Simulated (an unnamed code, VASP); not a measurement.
# Cross-check of HfS3 between VASP and the unnamed code, part 2 of 2

Aim: how closely do two programs agree when they are given the same cell, functional and k mesh? Of the first pair: The structure shown is the start of the unnamed-code relaxation below; VASP solves that cell, so the two are compared at the walk's first step.

VASP 6.6.1 and the unnamed code.

So far: The starting structure; the unnamed code: relaxation, PBEsol with D3(BJ); VASP: single point, PBEsol with D3(BJ), start cell, pair 1.

**4. Side by side**

Known differences besides the potentials themselves: the unnamed code cuts the interaction across the vacuum, VASP repeats the sheet with a dipole correction (LDIPOL); the data sets hold 88 valence electrons in the unnamed code (on its PAW soft_1 files) and 56 in VASP; the cutoff is 420 eV in the unnamed code and 400 eV in VASP; the unnamed code makes its cores anew for this functional, VASP keeps those of its PBE data sets. Total energies have different zeros and are not compared.

Forces (eV/Å; atoms numbered as in POSCAR):

| atom | unnamed code x, y, z | VASP x, y, z |
| --- | --- | --- |
| S1 | -0.328, 0.000, 0.184 | -0.198, 0.000, 0.222 |
| S2 | 0.334, 0.000, 0.177 | 0.204, 0.000, 0.215 |
| S3 | 0.005, 0.000, -0.048 | 0.005, 0.000, -0.019 |
| S4 | -0.005, 0.000, 0.048 | -0.005, 0.000, 0.019 |
| S5 | -0.334, 0.000, -0.177 | -0.204, 0.000, -0.215 |
| S6 | 0.328, 0.000, -0.184 | 0.198, 0.000, -0.222 |
| Hf7 | -0.006, 0.000, 0.112 | -0.006, 0.000, 0.105 |
| Hf8 | 0.006, 0.000, -0.112 | 0.006, 0.000, -0.105 |

The forces differ by 56 meV/Å r.m.s., which is 44.6 % of the r.m.s. force of 0.125 eV/Å (both taken over all components). Where the cell holds vacuum, a pressure given here is an average over it and none of the material.

**5. The unnamed code: relaxation, PBEsol with D3(BJ)**

This run makes the geometry at which the two programs are then compared.

The structure compared here is the end of the unnamed-code relaxation.

This is the run of step 2 again, met here at its other cell.

**6. VASP: single point, PBEsol with D3(BJ), relaxed cell, pair 2**

The same cell, functional, mesh and smearing now go to VASP, with its own data sets.

Contents of INCAR:

```
SYSTEM = HfS3
PREC = Accurate
ENCUT = 400
EDIFF = 1E-06
NELM = 120
ISMEAR = -1
SIGMA = 0.02
LREAL = .FALSE.
ALGO = Normal
GGA = PS
IVDW = 12
NBANDS = 36
LASPH = .TRUE.
LORBIT = 11
LWAVE = .FALSE.
LCHARG = .FALSE.
ISIF = 2
LDIPOL = .TRUE.
IDIPOL = 3
DIPOL = 0.5 0.5 0.5
LVHAR = .TRUE.
GGA_COMPAT = .FALSE.
EFERMI = MIDGAP
NELMDL = -8
KPAR = 2
```

Contents of POSCAR:

```
HfS3
1.0
    4.9917651798      0.0000000000      0.0000000000
    0.0000000000      3.5386691292      0.0000000000
    0.0000000000      0.0000000000     38.9000000000
S Hf
6 2
Direct
    0.4648247669      0.7500000000      0.4251591482
    0.8839803999      0.7500000000      0.4251659929
    0.1743810998      0.2500000000      0.4876090837
    0.6743778502      0.7500000000      0.5123909163
    0.9647785501      0.2500000000      0.5748340071
    0.3839341831      0.2500000000      0.5748408518
    0.6743789987      0.2500000000      0.4647264225
    0.1743799513      0.7500000000      0.5352735775
```

Contents of KPOINTS:

```
Automatic mesh
0
Gamma
4 6 1
0 0 0
```

Potentials, in the order of the species: S and Hf_pv (PBE family, release 64).

On the command line:

```sh
> mpirun -np 2 vasp_std
```

Numbers of over 12 decimals in the logs are rounded to 6 here.

What it wrote:

```text
[banner, memory and clock lines left out]
running    2 mpi-ranks, on    1 nodes
[...]
[... a notice as in an earlier step ...]

 LDA part: xc-table for (Slater+PW92), standard interpolation
 POSCAR, INCAR and KPOINTS ok, starting setup
[...]
entering main loop
       N       E                     dE             d eps       ncg     rms          rms(c)
DAV:   1     0.394721463667E+03    0.39472E+03   -0.20075E+04  1056   0.934E+02
DAV:   2     0.611387990739E-01   -0.39466E+03   -0.38622E+03  1264   0.217E+02
DAV:   3    -0.584198356442E+02   -0.58481E+02   -0.58244E+02  1036   0.855E+01
DAV:   4    -0.600048945671E+02   -0.15851E+01   -0.15771E+01  1136   0.169E+01
[...]
DAV:  27    -0.573457730495E+02   -0.30491E-05   -0.45676E-08   636   0.467E-04    0.208E-04
DAV:  28    -0.573457742998E+02   -0.12503E-05   -0.17680E-08   608   0.297E-04    0.243E-04
DAV:  29    -0.573457746674E+02   -0.36760E-06   -0.43406E-09   568   0.161E-04
   1 F= -.59312618E+02 E0= -.59312618E+02  d E =-.236212E-10
```

Hardware: 2 MPI ranks of Intel Xeon 6975P-C (Granite Rapids), shared host.

Parts of OUTCAR (step 6):

```text
 Edisp (eV)   -1.96684

  Total      -0.69262    -0.53073    -0.49035     0.00000     0.00000     0.00010
  in kB      -1.61495    -1.23749    -1.14334     0.00000     0.00000     0.00024
  external pressure =       -1.33 kB  Pullay stress =        0.00 kB

 POSITION                                       TOTAL-FORCE (eV/Angst)
 -----------------------------------------------------------------------------------
      2.32030      2.65400     16.53869         0.122146      0.000000      0.035703
      4.41262      2.65400     16.53896        -0.122184      0.000000      0.035414
      0.87047      0.88467     18.96799        -0.000002      0.000000      0.025537
      3.36634      2.65400     19.93201         0.000002      0.000000     -0.025537
      4.81595      0.88467     22.36104         0.122184     -0.000000     -0.035414
      1.91651      0.88467     22.36131        -0.122146     -0.000000     -0.035703
      3.36634      0.88467     18.07786         0.000018      0.000000     -0.002363
      0.87046      2.65400     20.82214        -0.000018      0.000000      0.002363
 -----------------------------------------------------------------------------------
    total drift:                               -0.000010      0.000000      0.000002

  FREE ENERGIE OF THE ION-ELECTRON SYSTEM (eV)
  ---------------------------------------------------
  free  energy   TOTEN  =       -59.3126177876 eV

  energy  without entropy=      -59.3126177876  energy(sigma->0) =      -59.31261779

[... 1 part as in an earlier step ...]

[... 2 further parts left out ...]
[key lines of the parts left out:]
E-fermi :  -3.0114
```

**7. Comparison**

What differs besides the data sets and the points named for the pairs above, as far as they apply: the data sets hold 88 valence electrons in the unnamed code (on its PAW soft_1 files) and 56 in VASP. Total energies have different zeros and are not compared.

Compared:

```
              quantity  unnamed  VASP  difference
gap on the k mesh (eV)   0.880  0.893      -0.013
```

Forces (eV/Å; atoms numbered as in POSCAR):

```csv
atom,"unnamed code x, y, z","VASP x, y, z"
S1,"-0.001, 0.000, 0.000","0.122, 0.000, 0.036"
S2,"0.001, 0.000, 0.000","-0.122, 0.000, 0.035"
S3,"0.000, 0.000, 0.000","0.000, 0.000, 0.026"
S4,"0.000, 0.000, 0.000","0.000, 0.000, -0.026"
S5,"-0.001, 0.000, 0.000","0.122, 0.000, -0.035"
S6,"0.001, 0.000, 0.000","-0.122, 0.000, -0.036"
Hf7,"0.000, 0.000, 0.000","0.000, 0.000, -0.002"
Hf8,"0.000, 0.000, 0.000","0.000, 0.000, 0.002"
```

The forces differ by 53 meV/Å r.m.s., where the r.m.s. force is 0.000 eV/Å in the unnamed code and 0.052 eV/Å in VASP: the atoms lie near their places of rest in the unnamed code, so a percentage would say little (all taken over all components). A gap on the mesh is an upper bound, since the band edges may lie between its points; neither run holds spin-orbit coupling, which can move the band edges of a compound of Hf. Where the cell holds vacuum, a pressure given here is an average over it and none of the material.

**8. Results**

```yaml
r_m_s_force_difference_single_point_pbesol_with_d3_bj_start_cell_pair_1: 56 meV/Å
r_m_s_force_difference_single_point_pbesol_with_d3_bj_relaxed_cell_pair_2: 53 meV/Å
```

**Reading.** The r.m.s. force difference is 56 meV/Å (single point, PBEsol with D3(BJ), start cell, pair 1), beyond the 12 meV/Å picked in this series as the mark of a large difference. The data sets hold unlike numbers of valence electrons (88 in the unnamed code and 56 in VASP), so part of the differences may come from the potentials. What causes the difference of the single point, PBEsol with D3(BJ), start cell, pair 1 pair stays open here. What causes the difference of the single point, PBEsol with D3(BJ), relaxed cell, pair 2 pair stays open here. How closely two codes agree says nothing of how well the functional describes the real material.

[Lines on the potential files, build, host, timing and source positions are cut from VASP's logs without a mark.]

[Logs are printed without paths, hosts, clocks, repeated set-up lines and the standing remarks that a program may print on its own settings, such as how far it seeks lower states.]

[Hosts, paths, dates, database ids (printed as entryN), source tags and the programs' standing remarks are cut or masked in the printed files.]

[VASP runs that did not converge can be left out without a line of their own.]
